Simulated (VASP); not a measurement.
# Si (P6_3/mmc) in VASP: settings compared, part 2 of 2

VASP 6.6.1. The steps go on from the part before.

### 3 Single point, r2SCAN+D4

This run uses another cell than the first one, of 13.44 Å³/atom, 0.992 times its volume.

Input file POSCAR:

```
Si
1.0
    2.6159018466      0.0000000000      0.0000000000
   -1.3079509233      2.2654374530      0.0000000000
    0.0000000000      0.0000000000      4.5373175349
Si
2
Direct
    0.3333333333      0.6666666667      0.2500000000
    0.6666666667      0.3333333333      0.7500000000
```

Input file INCAR.step1:

```
SYSTEM = Si
  PREC = Accurate
  ENCUT = 520
  ISMEAR = 1
  SIGMA = 0.1
  LREAL = .FALSE.
  LASPH = .TRUE.
  NELM = 100
  NBANDS = 11
  GGA = PE
  ALGO = Normal
  EDIFF = 1E-4
  LWAVE = .TRUE.
  LCHARG = .FALSE.
```

Input file INCAR.step2:

```
SYSTEM = Si
  PREC = Accurate
  ENCUT = 520
  EDIFF = 1E-6
  ISMEAR = 1
  SIGMA = 0.1
  LREAL = .FALSE.
  LASPH = .TRUE.
  NELM = 100
  ALGO = Normal
  ISIF = 2
  LWAVE = .FALSE.
  LCHARG = .FALSE.
  METAGGA = R2SCAN
  LMIXTAU = .TRUE.
  IVDW = 13
  VDW_S6 = 1.0
  VDW_S8 = 0.6018749
  VDW_A1 = 0.51559235
  VDW_A2 = 5.77342911
  NBANDS = 11
  ISTART = 1
```

Input file KPOINTS:

```
Automatic mesh
0
G
  13 13 7
  0 0 0
```

Potentials or basis: VASP PAW PBE potentials, release 64 (Si).

Run with:

```bash
$ cat potpaw_PBE.64/Si/POTCAR > POTCAR
$ cp INCAR.step1 INCAR
$ mpirun -np 1 vasp_std > vasp.out
$ cp INCAR.step2 INCAR
$ mpirun -np 1 vasp_std > vasp.out
```

OUTCAR:

```text
SYSTEM = Si
   PREC = Accurate
   ENCUT = 520
   EDIFF = 1E-6
   ISMEAR = 1
   LREAL = .FALSE.
   LASPH = .TRUE.
   NELM = 100
   ISIF = 2
   METAGGA = R2SCAN
   IVDW = 13
   ISTART = 1

 ion  position               nearest neighbor table
   1  0.333  0.667  0.250-   2 2.73   2 2.73   2 2.73   2 2.73   2 2.73   2 2.73
   2  0.667  0.333  0.750-   1 2.73   1 2.73   1 2.73   1 2.73   1 2.73   1 2.73

  LATTYP: Found a hexagonal cell.
 ALAT       =     2.6159018466
 C/A-ratio  =     1.7345136786

  Lattice vectors:

 A1 = (   2.6159018466,   0.0000000000,   0.0000000000)
 A2 = (  -1.3079509233,   2.2654374530,   0.0000000000)
 A3 = (   0.0000000000,   0.0000000000,   4.5373175349)

Analysis of symmetry for initial positions (statically):
=====================================================================
 Subroutine PRICEL returns:
 Original cell was already a primitive cell.

 Routine SETGRP: Setting up the symmetry group for a
 hexagonal supercell.

 Subroutine GETGRP returns: Found 24 space group operations
 (whereof 12 operations were pure point group operations)
 out of a pool of 24 trial point group operations.

The static configuration has the point symmetry D_3d.
[... 178 lines left out ...]
      6      22.4515      0.00000
      7      22.4537      0.00000
      8      22.7569      0.00000
      9      22.7569      0.00000
     10      26.3717      0.00000
     11      27.0230      0.00000
[... 309 lines left out ...]
 k-point    24 :       0.1538   -0.0000    0.1429
  band No.  band energies     occupation
      1      -4.0285      2.00000
      2       1.2059      2.00000
      3       5.4223      2.00000
      4      15.7738      0.00000
      5      18.9480      0.00000
      6      19.6395      0.00000
      7      20.4201      0.00000
      8      21.7769      0.00000
      9      23.2063      0.00000
     10      24.2957      0.00000
     11      26.3564      0.00000

 [... further k-points ...]

------------------------ aborting loop because EDIFF is reached ----------------------------------------

  DFT-D4 for vdW energy calculation

  Edisp (eV):   -0.33939

  FORCE on cell =-STRESS in cart. coord.  units (eV):
  Direction    XX          YY          ZZ          XY          YZ          ZX
  --------------------------------------------------------------------------------------
  -------------------------------------------------------------------------------------
  Total      -0.01641    -0.01641     0.04026    -0.00000    -0.00000     0.00000
  in kB      -0.97801    -0.97801     2.39860    -0.00000    -0.00000     0.00000
  external pressure =        0.15 kB  Pullay stress =        0.00 kB

 VOLUME and BASIS-vectors are now :
 -----------------------------------------------------------------------------
  energy-cutoff  :      520.00
  volume of cell :       26.89
      direct lattice vectors                 reciprocal lattice vectors
     2.615901847  0.000000000  0.000000000     0.382277340  0.220707925  0.000000000
    -1.307950923  2.265437453  0.000000000     0.000000000  0.441415850  0.000000000
     0.000000000  0.000000000  4.537317535     0.000000000  0.000000000  0.220394538

 POSITION                                       TOTAL-FORCE (eV/Angst)
 -----------------------------------------------------------------------------------
     -0.00000      1.51029      1.13433         0.000000      0.000000      0.000000
      1.30795      0.75515      3.40299        -0.000000     -0.000000      0.000000
 -----------------------------------------------------------------------------------
    total drift:                               -0.000000      0.000000     -0.000000

  FREE ENERGIE OF THE ION-ELECTRON SYSTEM (eV)
  ---------------------------------------------------
  free  energy   TOTEN  =       -16.4631730275 eV

  energy  without entropy=      -16.4637920736  energy(sigma->0) =      -16.46337938
```

OUTCAR.step1:

```text
SYSTEM = Si
   PREC = Accurate
   ENCUT = 520
   ISMEAR = 1
   LREAL = .FALSE.
   LASPH = .TRUE.
[... 561 lines left out ...]
     -0.00000      1.51029      1.13433         0.000000     -0.000000      0.000000
      1.30795      0.75515      3.40299        -0.000000      0.000000      0.000000
 -----------------------------------------------------------------------------------
    total drift:                               -0.000000      0.000000     -0.000000

  FREE ENERGIE OF THE ION-ELECTRON SYSTEM (eV)
  ---------------------------------------------------
  free  energy   TOTEN  =        -9.7841991935 eV

  energy  without entropy=       -9.7843243619  energy(sigma->0) =       -9.78424092
```

Run time: 86 s. Hardware: 1 thread of Intel Xeon 8259CL, shared host; peak memory 0.15 GiB.

Results:

```yaml
Free_energy: -16.4632 eV
Pressure: 0.0 GPa
Band_gap_on_the_k_mesh: zero (band 4 reaches 21.73 eV, above the bottom of band 5 at 8.08 eV)
Dispersion_energy_per_atom: -0.170 eV
```

Stress tensor (GPa, compression positive):
```
-0.10  0.00  0.00
 0.00 -0.10  0.00
 0.00  0.00  0.24
```

Caveat: the PAW data sets were made with another functional, which shifts forces and pressure a little; pairwise dispersion overbinds metals, which lowers pressure and volume.

### 4 Single point, r2SCAN+rVV10

This run uses another cell than the first one, of 13.61 Å³/atom, 1.004 times its volume.

Input file POSCAR:

```
Si
1.0
    2.6259740545      0.0000000000      0.0000000000
   -1.3129870272      2.2741602409      0.0000000000
    0.0000000000      0.0000000000      4.5570503819
Si
2
Direct
    0.3333333333      0.6666666667      0.2500000000
    0.6666666667      0.3333333333      0.7500000000
```

Input file INCAR.step1:

```
PREC     = Accurate       # precision mode
ENCUT    = 520            # plane-wave cutoff, eV
ISMEAR   = 1              # smearing method
SIGMA    = 0.1            # smearing width, eV
LREAL    = F              # projectors in reciprocal space
LASPH    = T              # aspherical terms in the spheres
NELM     = 60             # most SCF steps
NBANDS   = 11             # bands
GGA      = PE             # functional
ALGO     = Normal         # electronic algorithm
EDIFF    = 1E-4           # SCF threshold, eV
LWAVE    = T              # write WAVECAR
LCHARG   = F              # write CHGCAR
```

Input file INCAR.step2:

```
PREC     = Accurate       # precision mode
ENCUT    = 520            # plane-wave cutoff, eV
EDIFF    = 1E-6           # SCF threshold, eV
ISMEAR   = 1              # smearing method
SIGMA    = 0.1            # smearing width, eV
LREAL    = F              # projectors in reciprocal space
LASPH    = T              # aspherical terms in the spheres
NELM     = 60             # most SCF steps
ALGO     = Normal         # electronic algorithm
ISIF     = 2              # what is computed and relaxed
LWAVE    = F              # write WAVECAR
LCHARG   = F              # write CHGCAR
METAGGA  = R2SCAN         # meta-GGA
LMIXTAU  = T            
LUSE_VDW = T            
IVDW_NL  = 2            
BPARAM   = 11.95        
CPARAM   = 0.0093       
NBANDS   = 11             # bands
ISTART   = 1
```

Input file KPOINTS:

```
regular mesh
0
Gamma
  13 13 7
```

Run with:

```bash
$ cat potpaw_PBE.64/Si/POTCAR > POTCAR
$ cp INCAR.step1 INCAR
$ mpirun -np 1 vasp_std > vasp.out
$ cp INCAR.step2 INCAR
$ mpirun -np 1 vasp_std > vasp.out
```

Run time: 2.3 min. Hardware: 1 thread of Intel Xeon 8259CL, shared host; peak memory 0.22 GiB.

It converged, with:

```yaml
Free_energy: -16.0650 eV
Pressure: 0.1 GPa
Band_gap_on_the_k_mesh: zero (band 4 reaches 21.46 eV, above the bottom of band 5 at 7.90 eV)
```

Stress tensor (GPa, compression positive):
```
-0.04  0.00  0.00
 0.00 -0.04  0.00
 0.00  0.00  0.31
```

Levels at points of the mesh, in eV from the Fermi level:
```csv
k point,band 1,band 2,band 3,band 4,band 5,band 6,band 7,band 8,band 9
"(0.00, 0.00, 0.00)",-16.00,-9.16,-8.20,10.39,10.39,11.06,11.17,11.45,11.45
```

Caveat: the PAW data sets were made with another functional, which shifts forces and pressure a little.

### 5 Single point, r2SCAN

This run uses another cell than the first one, of 13.70 Å³/atom, 1.010 times its volume.

Input file POSCAR:

```
Si
1.0
    2.6212278023      0.0000000000      0.0000000000
   -1.3106139011      2.2700498659      0.0000000000
    0.0000000000      0.0000000000      4.6045608382
Si
2
Direct
    0.3333333333      0.6666666667      0.2500000000
    0.6666666667      0.3333333333      0.7500000000
```

Input file INCAR.step1:

```
SYSTEM = Si
PREC = Accurate
ENCUT = 520
ISMEAR = 1
SIGMA = 0.1
LREAL = .False.
LASPH = .True.
NELM = 60
NBANDS = 11
GGA = PE
ALGO = Normal
EDIFF = 1E-4
LWAVE = .True.
LCHARG = .False.
```

Input file INCAR.step2:

```
SYSTEM = Si
PREC = Accurate
ENCUT = 520
EDIFF = 1E-6
ISMEAR = 1
SIGMA = 0.1
LREAL = .False.
LASPH = .True.
NELM = 60
ALGO = Normal
ISIF = 2
LWAVE = .False.
LCHARG = .False.
METAGGA = R2SCAN
LMIXTAU = .True.
NBANDS = 11
ISTART = 1
```

Input file KPOINTS:

```
regular mesh
0
Gamma
  13 13 7
  0 0 0
```

Potentials or basis: VASP PAW PBE potentials, release 64 (Si).

Run with:

```bash
$ cat potpaw_PBE.64/Si/POTCAR > POTCAR
$ cp INCAR.step1 INCAR
$ mpirun -np 1 vasp_std > vasp.out
$ cp INCAR.step2 INCAR
$ mpirun -np 1 vasp_std > vasp.out
```

OUTCAR:

```text
SYSTEM = Si
   PREC = Accurate
   ENCUT = 520
   EDIFF = 1E-6
   ISMEAR = 1
   LREAL = .False.
   LASPH = .True.
   NELM = 60
   ISIF = 2
   METAGGA = R2SCAN
   ISTART = 1

 ion  position               nearest neighbor table
   1  0.333  0.667  0.250-   2 2.76   2 2.76   2 2.76   2 2.76   2 2.76   2 2.76
   2  0.667  0.333  0.750-   1 2.76   1 2.76   1 2.76   1 2.76   1 2.76   1 2.76

  LATTYP: Found a hexagonal cell.
 ALAT       =     2.6212278023
 C/A-ratio  =     1.7566427588

  Lattice vectors:

 A1 = (   2.6212278023,   0.0000000000,   0.0000000000)
 A2 = (  -1.3106139011,   2.2700498659,   0.0000000000)
 A3 = (   0.0000000000,   0.0000000000,   4.6045608382)

Analysis of symmetry for initial positions (statically):
=====================================================================
 Subroutine PRICEL returns:
 Original cell was already a primitive cell.

 Routine SETGRP: Setting up the symmetry group for a
 hexagonal supercell.

 Subroutine GETGRP returns: Found 24 space group operations
 (whereof 12 operations were pure point group operations)
 out of a pool of 24 trial point group operations.

The static configuration has the point symmetry D_3d.
[... 175 lines left out ...]
      3       2.7760      2.00000
      4      21.5403      0.00000
      5      21.5403      0.00000
      6      21.5605      0.00000
      7      21.8534      0.00000
      8      22.5654      0.00000
      9      22.5654      0.00000
     10      26.1352      0.00000
     11      26.5642      0.00000
[... 309 lines left out ...]
 k-point    24 :       0.1538    0.0000    0.1429
  band No.  band energies     occupation
      1      -4.1097      2.00000
      2       0.9531      2.00000
      3       5.1108      2.00000
      4      15.6039      0.00000
      5      18.7704      0.00000
      6      19.0150      0.00000
      7      20.0827      0.00000
      8      21.4676      0.00000
      9      22.8319      0.00000
     10      23.9278      0.00000
     11      25.8556      0.00000

 [... further k-points ...]

------------------------ aborting loop because EDIFF is reached ----------------------------------------

  FORCE on cell =-STRESS in cart. coord.  units (eV):
  Direction    XX          YY          ZZ          XY          YZ          ZX
  --------------------------------------------------------------------------------------
  -------------------------------------------------------------------------------------
  Total        0.0040940      0.0040940     -0.0176259      0.0000000      0.0000000      0.0000000
  in kB        0.2394022      0.2394022     -1.0307019      0.0000000      0.0000000      0.0000000
  external PRESSURE =      -0.1839659 kB  Pullay stress =       0.0000000 kB

 VOLUME and BASIS-vectors are now :
 -----------------------------------------------------------------------------
  energy-cutoff  :      520.00
  volume of cell :       27.40
      direct lattice vectors                 reciprocal lattice vectors
     2.621227802  0.000000000  0.000000000     0.381500608  0.220259479  0.000000000
    -1.310613901  2.270049866  0.000000000     0.000000000  0.440518957  0.000000000
     0.000000000  0.000000000  4.604560838     0.000000000  0.000000000  0.217175977

 POSITION                                       TOTAL-FORCE (eV/Angst)
 -----------------------------------------------------------------------------------
     -0.00000      1.51337      1.15114         0.000000      0.000000      0.000000
      1.31061      0.75668      3.45342        -0.000000      0.000000      0.000000
 -----------------------------------------------------------------------------------
    total drift:                               -0.000000      0.000000     -0.000000

  FREE ENERGIE OF THE ION-ELECTRON SYSTEM (eV)
  ---------------------------------------------------
  free  energy   TOTEN  =       -16.1270840339 eV

  energy  without entropy=      -16.1270052338  energy(sigma->0) =      -16.12705777
```

OUTCAR.step1:

```text
SYSTEM = Si
   PREC = Accurate
   ENCUT = 520
   ISMEAR = 1
   LREAL = .False.
   LASPH = .True.
[... 561 lines left out ...]
     -0.00000      1.51337      1.15114         0.000000     -0.000000      0.000000
      1.31061      0.75668      3.45342        -0.000000      0.000000      0.000000
 -----------------------------------------------------------------------------------
    total drift:                               -0.000000      0.000000     -0.000000

  FREE ENERGIE OF THE ION-ELECTRON SYSTEM (eV)
  ---------------------------------------------------
  free  energy   TOTEN  =        -9.8000910908 eV

  energy  without entropy=       -9.7996077327  energy(sigma->0) =       -9.79992997
```

Run time: 1.8 min. Hardware: 1 thread of Intel Xeon 8259CL, shared host; peak memory 0.15 GiB.

What came out:

| Quantity | Value |
| --- | --- |
| Free energy | -16.1271 eV |
| Pressure | 0.0 GPa |
| Band gap on the k mesh | zero (band 4 reaches 21.54 eV, above the bottom of band 5 at 7.88 eV) |

Levels at points of the mesh, in eV from the Fermi level:
```tsv
k point	band 1	band 2	band 3	band 4	band 5	band 6	band 7	band 8	band 9
(0.00, 0.00, 0.00)	-15.94	-9.32	-8.20	10.56	10.56	10.58	10.88	11.59	11.59
```

Caveat: the PAW data sets were made with another functional, which shifts forces and pressure a little.

### 6 Overview

```csv
level,cell,gap on the mesh (eV),pressure (GPa)
PBE+D3(BJ),"a = 2.659, b = 2.659, c = 4.430 Å, angles 90.0, 90.0, 120.0°, 2 atoms",none,-0.1
r2SCAN+D4,"a = 2.616, b = 2.616, c = 4.537 Å, angles 90.0, 90.0, 120.0°, 2 atoms",none,0.0
r2SCAN+rVV10,"a = 2.626, b = 2.626, c = 4.557 Å, angles 90.0, 90.0, 120.0°, 2 atoms",none,0.1
r2SCAN,"a = 2.621, b = 2.621, c = 4.605 Å, angles 90.0, 90.0, 120.0°, 2 atoms",none,0.0
```

Alike in all rows: task single point; potentials or basis VASP PAW PBE potentials, release 64 (Si); no spin polarisation; k mesh 13 × 13 × 7; cutoff (eV) 520; smearing methfessel-paxton 0.1 eV.

Caveats: the PAW data sets were made with another functional, which shifts forces and pressure a little (some runs); pairwise dispersion overbinds metals, which lowers pressure and volume (some runs).

Total energies depend on the potentials used, so only differences within one code and one set of settings carry meaning.
